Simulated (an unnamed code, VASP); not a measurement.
## CdCu2SnS4 in two plane-wave programs

Wanted: the spread between two codes on one cell, functional and k mesh. The two relaxations start from unlike cells of this crystal (the structure described is the unnamed code's start), so only their ends are compared.

Method: plane waves, with VASP 6.6.1 beside it; r2SCAN, in the unnamed code.

### Step 1. The structure

Symmetry: I-42m, No. 121, tetragonal system. Conventional cell: a = 5.618 Å, b = 5.618 Å, c = 10.987 Å, α = 90.00°, β = 90.00°, γ = 90.00°. Nearest to Sn lie 4 S at 2.46 Å. Nearest to Cd lie 4 S at 2.57 Å. Cu has 4 S at 2.32 Å nearest. Nearest to S lie 2 Cu at 2.32 Å and 1 Sn at 2.46 Å and 1 Cd at 2.57 Å. Farther neighbours and most contacts between anions are not listed.

Structure file:

```xyz
8
Lattice="-2.8092 2.8092 5.4934 2.8092 -2.8092 5.4934 2.8092 2.8092 -5.4934" Properties=species:S:1:pos:R:3 pbc="T T T"
Sn    0.0000    0.0000    5.4934
Cd    0.0000    0.0000    0.0000
Cu    2.8092    0.0000    2.7467
Cu    0.0000    2.8092    2.7467
S     1.4517    1.4517   -1.5405
S     1.3574    1.3574    3.9529
S    -1.3574    1.3574    7.0338
S     1.3574   -1.3574    7.0338
```

### Step 2. VASP: relaxation of cell and atoms, r2SCAN

The relaxed volume is the usual yardstick between codes: in a stiff, nearly cubic crystal its relative difference is about their pressure difference at one cell divided by the bulk modulus.

Lines of VASP's logs that name or quote its potential files are left out.

Contents of INCAR:

```
SYSTEM = CdCu2SnS4
PREC = Accurate
ENCUT = 660
EDIFF = 1E-07
NELM = 120
ISMEAR = -1
SIGMA = 0.05
LREAL = .FALSE.
ALGO = Normal
METAGGA = R2SCAN
LASPH = .TRUE.
NBANDS = 44
LORBIT = 11
LWAVE = .FALSE.
LCHARG = .FALSE.
ISIF = 3
IBRION = 2
NSW = 80
EDIFFG = -0.005
GGA_COMPAT = .FALSE.
NELMIN = 4
EFERMI = MIDGAP
LMIXTAU = .TRUE.
KPAR = 2
```

Contents of POSCAR:

```
CdCu2SnS4
1.0
   -2.7919390307      2.7919390307      5.4451840440
    2.7919390307     -2.7919390307      5.4451840440
    2.7919390307      2.7919390307     -5.4451840440
Sn Cd Cu S
1 1 2 4
Direct
    0.5000000000      0.5000000000      0.0000000000
    0.0000000000      0.0000000000      0.0000000000
    0.2500000000      0.7500000000      0.5000000000
    0.7500000000      0.2500000000      0.5000000000
    0.1191676510      0.1191676510      0.5176729692
    0.6014946818      0.6014946818      0.4823270308
    0.8808323490      0.3985053182      0.0000000000
    0.3985053182      0.8808323490      0.0000000000
```

Contents of KPOINTS:

```
Automatic mesh
0
Gamma
5 5 5
0 0 0
```

PAW data sets: Sn_d, Cd, Cu and S (PBE family, release 64).

On the command line:

```console
mpirun -np 2 vasp_std
```

Numbers of over 12 decimals in the logs are rounded to 6 here.

The program printed:

```text
[banner, memory and clock lines left out]
running    2 mpi-ranks, on    1 nodes
 distrk:  each k-point on    1 cores,    2 groups
 distr:  one band on    1 cores,    1 groups

 POSCAR found type information on POSCAR SnCdCuS
 POSCAR found :  4 types and       8 ions
|                                                                             |
|               ----> ADVICE to this user running VASP <----                  |
|                                                                             |
|     You enforced a specific xc type in the INCAR file but a different       |
|     [... a line on the potential file left out ...]
|     I HOPE YOU KNOW WHAT YOU ARE DOING!                                     |
|                                                                             |

 LDA part: xc-table for (None), standard interpolation
 POSCAR, INCAR and KPOINTS ok, starting setup
 FFT: planning ... GRIDC
 FFT: planning ... GRID_SOFT
 FFT: planning ... GRID
 WAVECAR not read
 entering main loop
       N       E                     dE             d eps       ncg     rms          rms(c)
DAV:   1     0.781611872394E+03    0.78161E+03   -0.38068E+04  1600   0.241E+03
DAV:   2     0.297432809737E+02   -0.75187E+03   -0.72966E+03  1584   0.599E+02
DAV:   3    -0.107504138203E+03   -0.13725E+03   -0.13374E+03  1936   0.234E+02
DAV:   4    -0.119128773885E+03   -0.11625E+02   -0.11485E+02  2256   0.667E+01
DAV:   5    -0.119508616739E+03   -0.37984E+00   -0.37909E+00  2284   0.130E+01    0.179E+01
DAV:   6    -0.108964938213E+03    0.10544E+02   -0.49317E+01  2132   0.112E+02    0.151E+01
DAV:   7    -0.102923239837E+03    0.60417E+01   -0.10135E+01  2072   0.822E+01    0.105E+01
DAV:   8    -0.102836904495E+03    0.86335E-01   -0.57620E+00  2556   0.328E+01    0.450E+00
DAV:   9    -0.102205019068E+03    0.63189E+00   -0.14406E+00  2436   0.196E+01    0.124E+00
DAV:  10    -0.102668435534E+03   -0.46342E+00   -0.53341E-01  2096   0.622E+00    0.744E-01
DAV:  11    -0.102748477394E+03   -0.80042E-01   -0.99470E-02  2164   0.311E+00    0.397E-01
DAV:  12    -0.102753398779E+03   -0.49214E-02   -0.82181E-03  2352   0.741E-01    0.146E-01
DAV:  13    -0.102754147726E+03   -0.74895E-03   -0.13828E-03  2264   0.414E-01    0.937E-02
DAV:  14    -0.102755007073E+03   -0.85935E-03   -0.15277E-03  1708   0.220E-01    0.373E-02
DAV:  15    -0.102755131337E+03   -0.12426E-03   -0.50859E-04  1884   0.166E-01    0.192E-02
DAV:  16    -0.102755263820E+03   -0.13248E-03   -0.10809E-04  1736   0.731E-02    0.910E-03
DAV:  17    -0.102755261338E+03    0.24813E-05   -0.14042E-05  2044   0.281E-02    0.874E-03
DAV:  18    -0.102755266993E+03   -0.56548E-05   -0.20058E-06  2036   0.104E-02    0.498E-03
DAV:  19    -0.102755268835E+03   -0.18414E-05   -0.22316E-06  2056   0.120E-02    0.188E-03
DAV:  20    -0.102755269250E+03   -0.41537E-06   -0.31440E-07  1640   0.572E-03    0.103E-03
DAV:  21    -0.102755269173E+03    0.77461E-07   -0.60554E-08   996   0.273E-03
   1 F= -.10275527E+03 E0= -.10275498E+03  d E =-.102755E+03
 curvature:   0.00 expect dE= 0.000E+00 dE for cont linesearch  0.000E+00
 trial: gam= 0.00000 g(F)=  0.108E-05 g(S)=  0.100E-04 ort = 0.000E+00 (trialstep = 0.100E+01)
 search vector abs. value=  0.111E-04
 bond charge predicted
       N       E                     dE             d eps       ncg     rms          rms(c)
DAV:   1    -0.102755334603E+03   -0.65353E-04   -0.16311E-03  2016   0.468E-01    0.614E-02
DAV:   2    -0.102755290909E+03    0.43694E-04   -0.55588E-04  1868   0.439E-01    0.314E-02
DAV:   3    -0.102755276900E+03    0.14009E-04   -0.14664E-04  2036   0.253E-01    0.175E-02
DAV:   4    -0.102755274622E+03    0.22780E-05   -0.11423E-05  2324   0.306E-02    0.940E-03
DAV:   5    -0.102755275517E+03   -0.89460E-06   -0.25843E-06  2444   0.289E-02    0.281E-03
DAV:   6    -0.102755276642E+03   -0.11251E-05   -0.12066E-06  2164   0.120E-02    0.155E-03
DAV:   7    -0.102755276864E+03   -0.22248E-06   -0.35443E-07  1504   0.405E-03    0.833E-04
DAV:   8    -0.102755276895E+03   -0.30923E-07   -0.14688E-07  1268   0.284E-03
   2 F= -.10275528E+03 E0= -.10275499E+03  d E =-.772276E-05
 trial-energy change:   -0.000008  1 .order   -0.000009   -0.000011   -0.000007
 step:   2.5034(harm=  2.5034)  dis= 0.00029  next Energy=  -102.755283 (dE=-0.139E-04)
 reached required accuracy - stopping structural energy minimisation
```

Parts of OUTCAR (step 2):

```text
ion  position               nearest neighbor table
   1  0.500  0.500  0.000-   5 2.44   6 2.44   7 2.44   8 2.44
   2  0.000  0.000  0.000-   5 2.55   7 2.55   8 2.55   6 2.55
   3  0.250  0.750  0.500-   5 2.31   6 2.31   8 2.31   7 2.31
   4  0.750  0.250  0.500-   5 2.31   6 2.31   7 2.31   8 2.31
   5  0.119  0.119  0.518-   3 2.31   4 2.31   1 2.44   2 2.55
   6  0.601  0.601  0.482-   3 2.31   4 2.31   1 2.44   2 2.55
   7  0.881  0.399  0.000-   3 2.31   4 2.31   1 2.44   2 2.55
   8  0.399  0.881  0.000-   4 2.31   3 2.31   1 2.44   2 2.55

  LATTYP: Found a body centered tetragonal cell.
 ALAT       =     5.5838780614
 C/A-ratio  =     1.9503234075

 Subroutine GETGRP returns: Found  8 space group operations
 (whereof  8 operations were pure point group operations)

The static configuration has the point symmetry D_2d.

 Found     18 irreducible k-points:

   k-points           NKPTS =     18   k-points in BZ     NKDIM =     18   number of bands    NBANDS=     44

   dimension x,y,z NGX =    56 NGY =   56 NGZ =   56
   dimension x,y,z NGXF=   112 NGYF=  112 NGZF=  112

   ENCUT  =  660.0 eV  48.51 Ry    6.96 a.u.  14.09 14.09 14.09*2*pi/ulx,y,z

   NELECT =      72.0000    total number of electrons

 k-points in reciprocal lattice and weights: Automatic mesh
   0.00000000  0.00000000  0.00000000       0.008
   0.20000000  0.00000000  0.00000000       0.064
   0.40000000  0.00000000  0.00000000       0.064
   0.20000000  0.20000000  0.00000000       0.064
   0.40000000  0.20000000 -0.00000000       0.128
  -0.40000000  0.20000000 -0.00000000       0.128
  -0.20000000  0.20000000  0.00000000       0.032
   0.40000000  0.40000000  0.00000000       0.064
  -0.40000000  0.40000000  0.00000000       0.032
[...]
-0.40000000  0.40000000  0.40000000       0.032
  -0.40000000 -0.40000000  0.40000000       0.016

 average (electrostatic) potential at core
       1-108.8615       2 -42.7428       3 -71.2491       4 -71.2491       5 -90.4183
       6 -90.4183       7 -90.4183       8 -90.4183

 E-fermi :   4.6557

 k-point     1 :       0.0000    0.0000    0.0000
  band No.  band energies     occupation
    ...
     32       2.9774      2.00000
     33       3.0175      2.00000
     34       4.4490      1.96850
     35       4.4490      1.96849
     36       4.4656      1.95636
     37       4.7808      0.15166
     38       6.7639      0.00000
     39       7.8905      0.00000
     40       8.2203      0.00000
     41       8.3935      0.00000
    ...

 k-point     2 :       0.2000    0.0000    0.0000
  band No.  band energies     occupation
    ...
     32       3.0612      2.00000
     33       3.1894      2.00000
     34       3.7489      2.00000
     35       4.1541      1.99991
     36       4.3230      1.99743
     37       5.6192      0.00000
     38       7.2708      0.00000
     39       7.5256      0.00000
     40       8.1905      0.00000
     41       8.3784      0.00000
    ...

 k-point     3 :       0.4000    0.0000    0.0000
  band No.  band energies     occupation
    ...
     32       3.2762      2.00000
     33       3.4021      2.00000
     34       3.5300      2.00000
     35       3.5804      2.00000
     36       3.9660      2.00000
     37       6.1888      0.00000
     38       7.5044      0.00000
     39       8.0089      0.00000
     40       8.4241      0.00000
     41       8.5287      0.00000
    ...

  Total        0.0110749      0.0110749     -0.0227333      0.0000000      0.0000000      0.0000000
  in kB        0.1045371      0.1045371     -0.2145818      0.0000000      0.0000000      0.0000000
  external PRESSURE =      -0.0018359 kB  Pullay stress =       0.0000000 kB

  energy-cutoff  :      660.00
  volume of cell :      169.74
      direct lattice vectors                 reciprocal lattice vectors
    -2.791949638  2.791949638  5.443845314     0.000000000  0.179086325  0.091846842
     2.791949638 -2.791949638  5.443845314     0.179086325  0.000000000  0.091846842
     2.791949638  2.791949638 -5.443845314     0.179086325  0.179086325  0.000000000

 POSITION                                       TOTAL-FORCE (eV/Angst)
 -----------------------------------------------------------------------------------
      2.79195      2.79195      0.00000        -0.000000      0.000000     -0.000000
      2.79195      2.79195      5.44385         0.000000      0.000000     -0.000000
      2.79195     -0.00000      2.72192        -0.000000      0.000000     -0.000000
     -0.00000      2.79195      2.72192         0.000000     -0.000000     -0.000000
      1.44531      1.44531     -1.52078        -0.000129     -0.000129     -0.002178
      1.34664      1.34664      3.92306         0.000129      0.000129     -0.002178
     -1.34664      1.34664      6.96463        -0.000129      0.000129      0.002178
      4.13859      1.44531      1.52078         0.000129     -0.000129      0.002178
 -----------------------------------------------------------------------------------
    total drift:                               -0.000000     -0.000000      0.000000

  FREE ENERGIE OF THE ION-ELECTRON SYSTEM (eV)
  ---------------------------------------------------
  free  energy   TOTEN  =      -102.7552768953 eV

  energy  without entropy=     -102.7547037105  energy(sigma->0) =     -102.75499030

 reached required accuracy - stopping structural energy minimisation

 total charge
# of ion       s       p       d       tot
------------------------------------------
    1        1.065   1.130  10.109  12.305
    2        0.412   0.308   9.580  10.300
    3        0.360   0.373   9.293  10.026
    4        0.360   0.373   9.293  10.026
    5        1.320   2.399   0.000   3.718
    6        1.320   2.399   0.000   3.718
    7        1.320   2.399   0.000   3.718
    8        1.320   2.399   0.000   3.718
--------------------------------------------------
tot          7.477  11.780  38.274  57.532

[... 3 further parts left out ...]
```

This run has no spin polarisation, so a moment on Cu, if there is one, isn't seen.

[end of part 1 of 2]

[Lines on the potential files, build, host, timing and source positions are cut from VASP's logs without a mark.]

[Logs are printed without paths, hosts, clocks, repeated set-up lines and the standing remarks that a program may print on its own settings, such as how far it seeks lower states.]

[Hosts, paths, dates, database ids (printed as entryN), source tags and the programs' standing remarks are cut or masked in the printed files.]

[VASP runs that did not converge can be left out without a line of their own.]
